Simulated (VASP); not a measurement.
# CeSb (P4/mmm) in VASP: notebook

Runs on CeSb. Level: PBEsol. Tasks: single point.

Everything below comes from runs of VASP 6.6.1. Logs are shortened: lines on timing, memory, paths and dates and some standing lists are left out, and cuts for length are marked.

### 1 The crystal as given

The structure is tetragonal, space group P4/mmm (No. 123). Conventional cell: a = 4.072 Å, b = 4.072 Å, c = 3.379 Å, α = 90.00°, β = 90.00°, γ = 90.00°. Around Ce (site symmetry 4/mmm) lie 8 Sb at 3.34 Å and 2 Ce at 3.38 Å. Sb (site symmetry 4/mmm) has 8 Ce at 3.34 Å and 2 Sb at 3.38 Å as nearest neighbours.

The cell comes from a database or a generator and needn't be the stable form of this composition.

### 2 Single point, PBEsol, collinear spin, ferromagnetic start

File INCAR:

```
SYSTEM = CeSb
PREC = Accurate
ENCUT = 650
EDIFF = 1E-6
ISMEAR = 1
SIGMA = 0.15
LREAL = .FALSE.
LASPH = .TRUE.
NELM = 100
ALGO = Normal
ISIF = 2
LWAVE = .FALSE.
LCHARG = .FALSE.
ISPIN = 2
MAGMOM = 1 0
LORBIT = 11
LMAXMIX = 6
GGA = PS
ADDGRID = .FALSE.
```

File KPOINTS:

```
Automatic mesh
0
G
  7 7 9
  0 0 0
```

File POSCAR:

```
CeSb
1.0
    4.0718710000      0.0000000000      0.0000000000
    0.0000000000      4.0718710000      0.0000000000
    0.0000000000      0.0000000000      3.3792510000
Ce Sb
1 1
Direct
    0.0000000000      0.0000000000      0.0000000000
    0.5000000000      0.5000000000      0.5000000000
```

Potentials or basis: VASP PAW PBE potentials, release 64 (Ce, Sb).

Launch:

```
> cat potpaw_PBE.64/Ce/POTCAR potpaw_PBE.64/Sb/POTCAR > POTCAR
> mpirun -np 1 vasp_std > vasp.out
```

OUTCAR:

```text
SYSTEM = CeSb
   PREC = Accurate
   ENCUT = 650
   EDIFF = 1E-6
   ISMEAR = 1
   LREAL = .FALSE.
   LASPH = .TRUE.
   NELM = 100
   ISIF = 2
   ISPIN = 2
   LORBIT = 11
   GGA = PS

 Found     50 irreducible k-points:

 Following reciprocal coordinates:
            Coordinates               Weight
  0.000000  0.000000  0.000000      1.000000
  0.142857  0.000000  0.000000      4.000000
  0.285714  0.000000  0.000000      4.000000
  0.428571  0.000000  0.000000      4.000000
  0.142857  0.142857  0.000000      4.000000
  0.285714  0.142857  0.000000      8.000000
   k-points           NKPTS =     50   k-points in BZ     NKDIM =     50   number of bands    NBANDS=     13
   number of dos      NEDOS =    301   number of ions     NIONS =      2
   total plane-waves  NPLWV =  36288
   dimension x,y,z NGX =    36 NGY =   36 NGZ =   28
   dimension x,y,z NGXF=    72 NGYF=   72 NGZF=   56
   ions per type =               1   1
   NGX,Y,Z   is equivalent  to a cutoff of  14.70, 14.70, 13.77 a.u.
   NGXF,Y,Z  is equivalent  to a cutoff of  29.40, 29.40, 27.55 a.u.
 SYSTEM =  CeSb
   PREC   = accura    normal or accurate (medium, high low for compatibility)
   ISTART =      0    job   : 0-new  1-cont  2-samecut
   ICHARG =      2    charge: 1-file 2-atom 10-const
   ISPIN  =      2    spin polarized calculation?
   LNONCOLLINEAR =      F non collinear calculations
   LSORBIT =      F    spin-orbit coupling
   LASPH  =      T    aspherical Exc in radial PAW
   ENCUT  =  650.0 eV  47.77 Ry    6.91 a.u.   8.46  8.46  7.02*2*pi/ulx,y,z
   NELM   =    100;   NELMIN=  2; NELMDL= -5     # of ELM steps
   EDIFF  = 0.1E-05   stopping-criterion for ELM
   LREAL  =      F    real-space projection
   EDIFFG = 0.1E-04   stopping-criterion for IOM
   NSW    =      0    number of steps for IOM
   IBRION =     -1    ionic relax: 0-MD 1-quasi-New 2-CG
   NFREE  =      0    steps in history (QN), initial steepest desc. (CG)
   ISIF   =      2    stress and relaxation
   ISYM   =      2    0-nonsym 1-usesym 2-fastsym
   POTIM  = 0.5000    time-step for ionic-motion
   TEBEG  =    0.0;   TEEND  =   0.0 temperature during run
   PSTRESS=    0.0 pullay stress
   NELECT =      17.0000    total number of electrons
   NUPDOWN=      -1.0000    fix difference up-down
   EMIN   =  10.00;   EMAX   =-10.00  energy-range for DOS
   EFERMI =   0.00;   METHOD = LEGACY
   ISMEAR =     1;   SIGMA  =   0.15  broadening in eV -4-tet -1-fermi 0-gaus
   EFERMI_NEDOS =   21; number of points for ismear=-14 and -15
   IALGO  =     38    algorithm
   IMIX   =      4    mixing-type and parameters
     AMIX     =   0.40;   BMIX     =  1.00
     AMIX_MAG =   1.60;   BMIX_MAG =  1.00
  volume/ion in A,a.u.               =      28.01       189.05
  Fermi-wavevector in a.u.,A,eV,Ry     =   1.100073  2.078837 16.465245  1.210161
  Thomas-Fermi vector in A             =   2.236478
   LORBIT       =     11    0 simple, 1 ext, 2 COOP (PROOUT), +10 PAW based schemes
   GGA     = PS    functional components
   LHFCALC =     F    Hartree Fock is set to
   AEXX    =    0.0000 exact exchange contribution
   IVDW    =     0    specifies the selected vdW correction
   LEPSILON=     F    determine dielectric tensor
   LRPA    =     F    only Hartree local field effects (RPA)
 spin polarized calculation
 Methfessel and Paxton  Order N= 1 SIGMA  =   0.15
[... 28 lines left out ...]
      1     -26.4997      1.00000
      2      -9.2137      1.00000
      3      -9.2137      1.00000
      4      -8.5215      1.00000
      5      -2.1700      1.00000
      6       7.0712      1.00000
      7       7.2894      1.00000
      8       7.4956      1.00000
      9       7.4956      1.00000
     10       8.5382      0.13228
     11       8.5382      0.13228
     12       8.7896     -0.00442
     13       8.7930     -0.00407
[... 66 lines left out ...]
  band No.  band energies     occupation
      1     -26.4822      1.00000
      2      -9.4895      1.00000
      3      -9.2597      1.00000
      4      -8.4970      1.00000
      5      -1.3541      1.00000
      6       4.8531      1.00000
      7       6.3234      1.00000
      8       7.7296      1.00000
      9       8.3433      0.99102
     10       8.4499      0.57863
     11       8.5661      0.04683
     12       8.7175     -0.01895
     13       8.8280     -0.00159

 [... further k-points ...]

 spin component 2

 k-point     1 :       0.0000    0.0000    0.0000
  band No.  band energies     occupation
      1     -26.0809      1.00000
      2      -8.8745      1.00000
      3      -8.8745      1.00000
      4      -8.1335      1.00000
      5      -2.1501      1.00000
      6       7.3760      1.00000
      7       7.6712      1.00000
      8       7.6985      1.00000
      9       7.6985      1.00000
     10       9.0833     -0.00000
     11       9.0833     -0.00000
     12       9.1224     -0.00000
     13       9.2207     -0.00000
[... 66 lines left out ...]
  band No.  band energies     occupation
      1     -26.0631      1.00000
      2      -9.1584      1.00000
      3      -8.9203      1.00000
      4      -8.1078      1.00000
      5      -1.3359      1.00000
      6       4.9694      1.00000
      7       6.4262      1.00000
      8       8.1248      1.00315
      9       8.9520     -0.00002
     10       9.0681     -0.00000
     11       9.1110     -0.00000
     12       9.1372     -0.00000
     13       9.2590     -0.00000

 [... further k-points ...]
[... 5 lines left out ...]
  --------------------------------------------------------------------------------------
  -------------------------------------------------------------------------------------
  Total       -1.0123548     -1.0123548     -1.2754847      0.0000000      0.0000000      0.0000000
  in kB      -28.9490854    -28.9490854    -36.4734933      0.0000000      0.0000000      0.0000000
  external PRESSURE =     -31.4572214 kB  Pullay stress =       0.0000000 kB

 VOLUME and BASIS-vectors are now :
 -----------------------------------------------------------------------------
  energy-cutoff  :      650.00
  volume of cell :       56.03
      direct lattice vectors                 reciprocal lattice vectors
     4.071871000  0.000000000  0.000000000     0.245587348  0.000000000  0.000000000
     0.000000000  4.071871000  0.000000000     0.000000000  0.245587348  0.000000000
     0.000000000  0.000000000  3.379251000     0.000000000  0.000000000  0.295923564

 POSITION                                       TOTAL-FORCE (eV/Angst)
 -----------------------------------------------------------------------------------
      0.00000      0.00000      0.00000         0.000000      0.000000      0.000000
      2.03594      2.03594      1.68963         0.000000      0.000000      0.000000
 -----------------------------------------------------------------------------------
    total drift:                                0.000000      0.000000     -0.000000

  FREE ENERGIE OF THE ION-ELECTRON SYSTEM (eV)
  ---------------------------------------------------
  free  energy   TOTEN  =       -12.8026311518 eV

  energy  without entropy=      -12.7971393074  energy(sigma->0) =      -12.80080054

 total charge

# of ion       s       p       d       f       tot
--------------------------------------------------
    1        2.032   5.650   0.897   1.068   9.646
    2        1.140   1.318   0.026   0.000   2.484
--------------------------------------------------
tot          3.172   6.968   0.923   1.068  12.131

 magnetization (x)

# of ion       s       p       d       f       tot
--------------------------------------------------
    1        0.005  -0.003   0.110   0.766   0.878
    2       -0.004  -0.025   0.003   0.000  -0.027
--------------------------------------------------
tot          0.001  -0.028   0.113   0.766   0.851
```

OSZICAR:

```text
N       E                     dE             d eps       ncg     rms          rms(c)
DAV:   1     0.140781033674E+03    0.14078E+03   -0.79724E+03  2600   0.168E+03
DAV:   2     0.830640100519E+00   -0.13995E+03   -0.13376E+03  3862   0.224E+02
[... 11 lines left out ...]
DAV:  14    -0.128027506532E+02   -0.54774E-03   -0.38720E-03  4539   0.387E-01    0.199E-01
DAV:  15    -0.128026312261E+02    0.11943E-03   -0.11714E-03  4350   0.257E-01    0.783E-02
DAV:  16    -0.128026240908E+02    0.71353E-05   -0.20201E-04  4591   0.806E-02    0.147E-02
DAV:  17    -0.128026296929E+02   -0.56021E-05   -0.56045E-05  4343   0.463E-02    0.820E-03
DAV:  18    -0.128026307554E+02   -0.10625E-05   -0.35611E-06  2902   0.130E-02    0.722E-03
DAV:  19    -0.128026311518E+02   -0.39637E-06   -0.12540E-06  2695   0.120E-02
   1 F= -.12802631E+02 E0= -.12800801E+02  d E =-.549184E-02  mag=     1.0085
```

stdout:

```text
POSCAR found type information on POSCAR CeSb
 POSCAR found :  2 types and       2 ions
 scaLAPACK will be used
 -----------------------------------------------------------------------------
[... 22 lines left out ...]
|     a few unoccupied bands to accelerate the convergence of                 |
|     molecular-dynamics runs (even for insulators or semiconductors),        |
|     since the presence of unoccupied bands improves wavefunction            |
|     prediction and helps to suppress 'band-crossings'.                      |
|                                                                             |
 -----------------------------------------------------------------------------
```

Wall time 2.8 min (1 thread of Intel Xeon Platinum 8259CL at 2.50GHz (Skylake/Cascade Lake), shared host); peak memory 0.28 GiB.

These settings aren't checked as converged: the numbers below hold their error.

What came out:

```
Free energy                                           : -12.8026 eV
Pressure                                              : -3.1 GPa
Band gap on the k mesh                                : none (metal or under the smearing width)
Net moment                                            : 1.01 μB per cell
Site moments                                          : Ce +0.88; Sb -0.03 μB
Valence electrons inside the program's atomic spheres : Ce 9.65; Sb 2.48
```

Caveat: the magnetic or orbital state may not be the lowest; the PAW data sets were made with another functional, which shifts forces and pressure a little; spin-orbit coupling is left out, which moves the levels of the heavy elements; without U or exact exchange the f levels are misplaced, which can shift volumes.

### 3 Single point, PBEsol, collinear spin, ferromagnetic start

Changes to INCAR since step 2:

```diff
@@ -2,3 +2,3 @@
 PREC = Accurate
-ENCUT = 650
+ENCUT = 340
 EDIFF = 1E-6
```

File KPOINTS:

```
Automatic mesh
0
G
  10 10 12
  0 0 0
```

POSCAR is that of step 2.

Potentials or basis: VASP PAW PBE potentials, release 64 (Ce, Sb).

Launch:

```
> cat potpaw_PBE.64/Ce/POTCAR potpaw_PBE.64/Sb/POTCAR > POTCAR
> mpirun -np 1 vasp_std > vasp.out
```

It took 2 min on 1 thread of Intel Xeon Platinum 8259CL at 2.50GHz (Skylake/Cascade Lake), shared host; peak memory 0.24 GiB.

These settings aren't checked as converged: the numbers below hold their error.

What came out:

| Property | Result |
| --- | --- |
| Free energy | -12.8129 eV |
| Pressure | -3.2 GPa |
| Band gap on the k mesh | none (metal or under the smearing width) |
| Net moment | 0.92 μB per cell |
| Site moments | Ce +0.82; Sb -0.03 μB |
| Valence electrons inside the program's atomic spheres | Ce 9.62; Sb 2.49 |

Caveat: the cutoff is under 1.25 times the usual one of these potentials, so pressure, stress and relaxed cells hold a basis-set (Pulay) error; the magnetic or orbital state may not be the lowest; the PAW data sets were made with another functional, which shifts forces and pressure a little; spin-orbit coupling is left out, which moves the levels of the heavy elements; without U or exact exchange the f levels are misplaced, which can shift volumes.

### 4 Single point, PBEsol, collinear spin, ferromagnetic start

Changes to INCAR since step 3:

```diff
@@ -2,3 +2,3 @@
 PREC = Accurate
-ENCUT = 340
+ENCUT = 400
 EDIFF = 1E-6
```

KPOINTS is that of step 3.

POSCAR is that of step 3.

Potentials or basis: VASP PAW PBE potentials, release 64 (Ce, Sb).

Launch:

```
> cat potpaw_PBE.64/Ce/POTCAR potpaw_PBE.64/Sb/POTCAR > POTCAR
> mpirun -np 1 vasp_std > vasp.out
```

OUTCAR:

```text
SYSTEM = CeSb
   PREC = Accurate
   ENCUT = 400
   EDIFF = 1E-6
   ISMEAR = 1
   LREAL = .FALSE.
   LASPH = .TRUE.
   NELM = 100
   ISIF = 2
   ISPIN = 2
   LORBIT = 11
   GGA = PS

 Found    147 irreducible k-points:

 Following reciprocal coordinates:
            Coordinates               Weight
  0.000000  0.000000  0.000000      1.000000
  0.100000  0.000000  0.000000      4.000000
  0.200000  0.000000  0.000000      4.000000
  0.300000  0.000000  0.000000      4.000000
  0.400000  0.000000  0.000000      4.000000
  0.500000  0.000000  0.000000      2.000000
   k-points           NKPTS =    147   k-points in BZ     NKDIM =    147   number of bands    NBANDS=     13
   number of dos      NEDOS =    301   number of ions     NIONS =      2
   total plane-waves  NPLWV =  18816
   dimension x,y,z NGX =    28 NGY =   28 NGZ =   24
   dimension x,y,z NGXF=    56 NGYF=   56 NGZF=   48
   ions per type =               1   1
   NGX,Y,Z   is equivalent  to a cutoff of  11.43, 11.43, 11.81 a.u.
   NGXF,Y,Z  is equivalent  to a cutoff of  22.86, 22.86, 23.61 a.u.
 SYSTEM =  CeSb
   PREC   = accura    normal or accurate (medium, high low for compatibility)
[... 254 lines left out ...]
      6       3.7520      1.00000
      7       6.3543      1.00000
      8       8.1273      1.00559
      9       8.8076     -0.00158
     10       9.0899     -0.00000
     11       9.1145     -0.00000
     12       9.1922     -0.00000
     13       9.2174     -0.00000

 [... further k-points ...]
[... 5 lines left out ...]
  --------------------------------------------------------------------------------------
  -------------------------------------------------------------------------------------
  Total       -1.1405030     -1.1405030     -1.3390747      0.0000000     -0.0000000      0.0000000
  in kB      -32.6135844    -32.6135844    -38.2918990      0.0000000     -0.0000000      0.0000000
  external PRESSURE =     -34.5063559 kB  Pullay stress =       0.0000000 kB

 VOLUME and BASIS-vectors are now :
 -----------------------------------------------------------------------------
  energy-cutoff  :      400.00
  volume of cell :       56.03
      direct lattice vectors                 reciprocal lattice vectors
     4.071871000  0.000000000  0.000000000     0.245587348  0.000000000  0.000000000
     0.000000000  4.071871000  0.000000000     0.000000000  0.245587348  0.000000000
     0.000000000  0.000000000  3.379251000     0.000000000  0.000000000  0.295923564

 POSITION                                       TOTAL-FORCE (eV/Angst)
 -----------------------------------------------------------------------------------
      0.00000      0.00000      0.00000         0.000000      0.000000      0.000000
      2.03594      2.03594      1.68963         0.000000      0.000000      0.000000
 -----------------------------------------------------------------------------------
    total drift:                               -0.000000      0.000000     -0.000000

  FREE ENERGIE OF THE ION-ELECTRON SYSTEM (eV)
  ---------------------------------------------------
  free  energy   TOTEN  =       -12.8096218655 eV

  energy  without entropy=      -12.8017345172  energy(sigma->0) =      -12.80699275

 total charge

# of ion       s       p       d       f       tot
--------------------------------------------------
    1        2.010   5.656   0.902   1.059   9.627
    2        1.140   1.320   0.026   0.000   2.486
--------------------------------------------------
tot          3.150   6.975   0.928   1.059  12.112

 magnetization (x)

# of ion       s       p       d       f       tot
--------------------------------------------------
    1        0.004  -0.003   0.088   0.734   0.823
    2       -0.005  -0.029   0.003   0.000  -0.031
--------------------------------------------------
tot         -0.001  -0.032   0.091   0.734   0.792
```

stdout:

```text
POSCAR found type information on POSCAR CeSb
 POSCAR found :  2 types and       2 ions
 scaLAPACK will be used
 -----------------------------------------------------------------------------
[... 22 lines left out ...]
|     a few unoccupied bands to accelerate the convergence of                 |
|     molecular-dynamics runs (even for insulators or semiconductors),        |
|     since the presence of unoccupied bands improves wavefunction            |
|     prediction and helps to suppress 'band-crossings'.                      |
|                                                                             |
 -----------------------------------------------------------------------------
```

It took 5.3 min on 1 thread of Intel Xeon Platinum 8259CL at 2.50GHz (Skylake/Cascade Lake), shared host; peak memory 0.28 GiB.

These settings aren't checked as converged: the numbers below hold their error.

Results:

| Item | Value |
| --- | --- |
| Free energy | -12.8096 eV |
| Pressure | -3.5 GPa |
| Band gap on the k mesh | none (metal or under the smearing width) |
| Net moment | 0.92 μB per cell |
| Site moments | Ce +0.82; Sb -0.03 μB |
| Valence electrons inside the program's atomic spheres | Ce 9.63; Sb 2.49 |

Caveat: the magnetic or orbital state may not be the lowest; the PAW data sets were made with another functional, which shifts forces and pressure a little; spin-orbit coupling is left out, which moves the levels of the heavy elements; without U or exact exchange the f levels are misplaced, which can shift volumes.

### 5 For comparison

An earlier run on the cell as given: functional PBE; potentials or basis VASP PAW PBE potentials, release 64 (Ce, Sb); cutoff 520 eV; k mesh 7 × 7 × 8; occupations fermi-dirac, width 0.05 eV; collinear spin, ferromagnetic start; starting moments [1.0, 0.0] μB.

* Pressure: 0.3 GPa
* Band gap on the k mesh: none (metal or under the smearing width)
* Net moment: 1.07 μB per cell
* Site moments: Ce +0.93; Sb -0.04 μB
* Valence electrons inside the program's atomic spheres: Ce 9.68; Sb 2.49
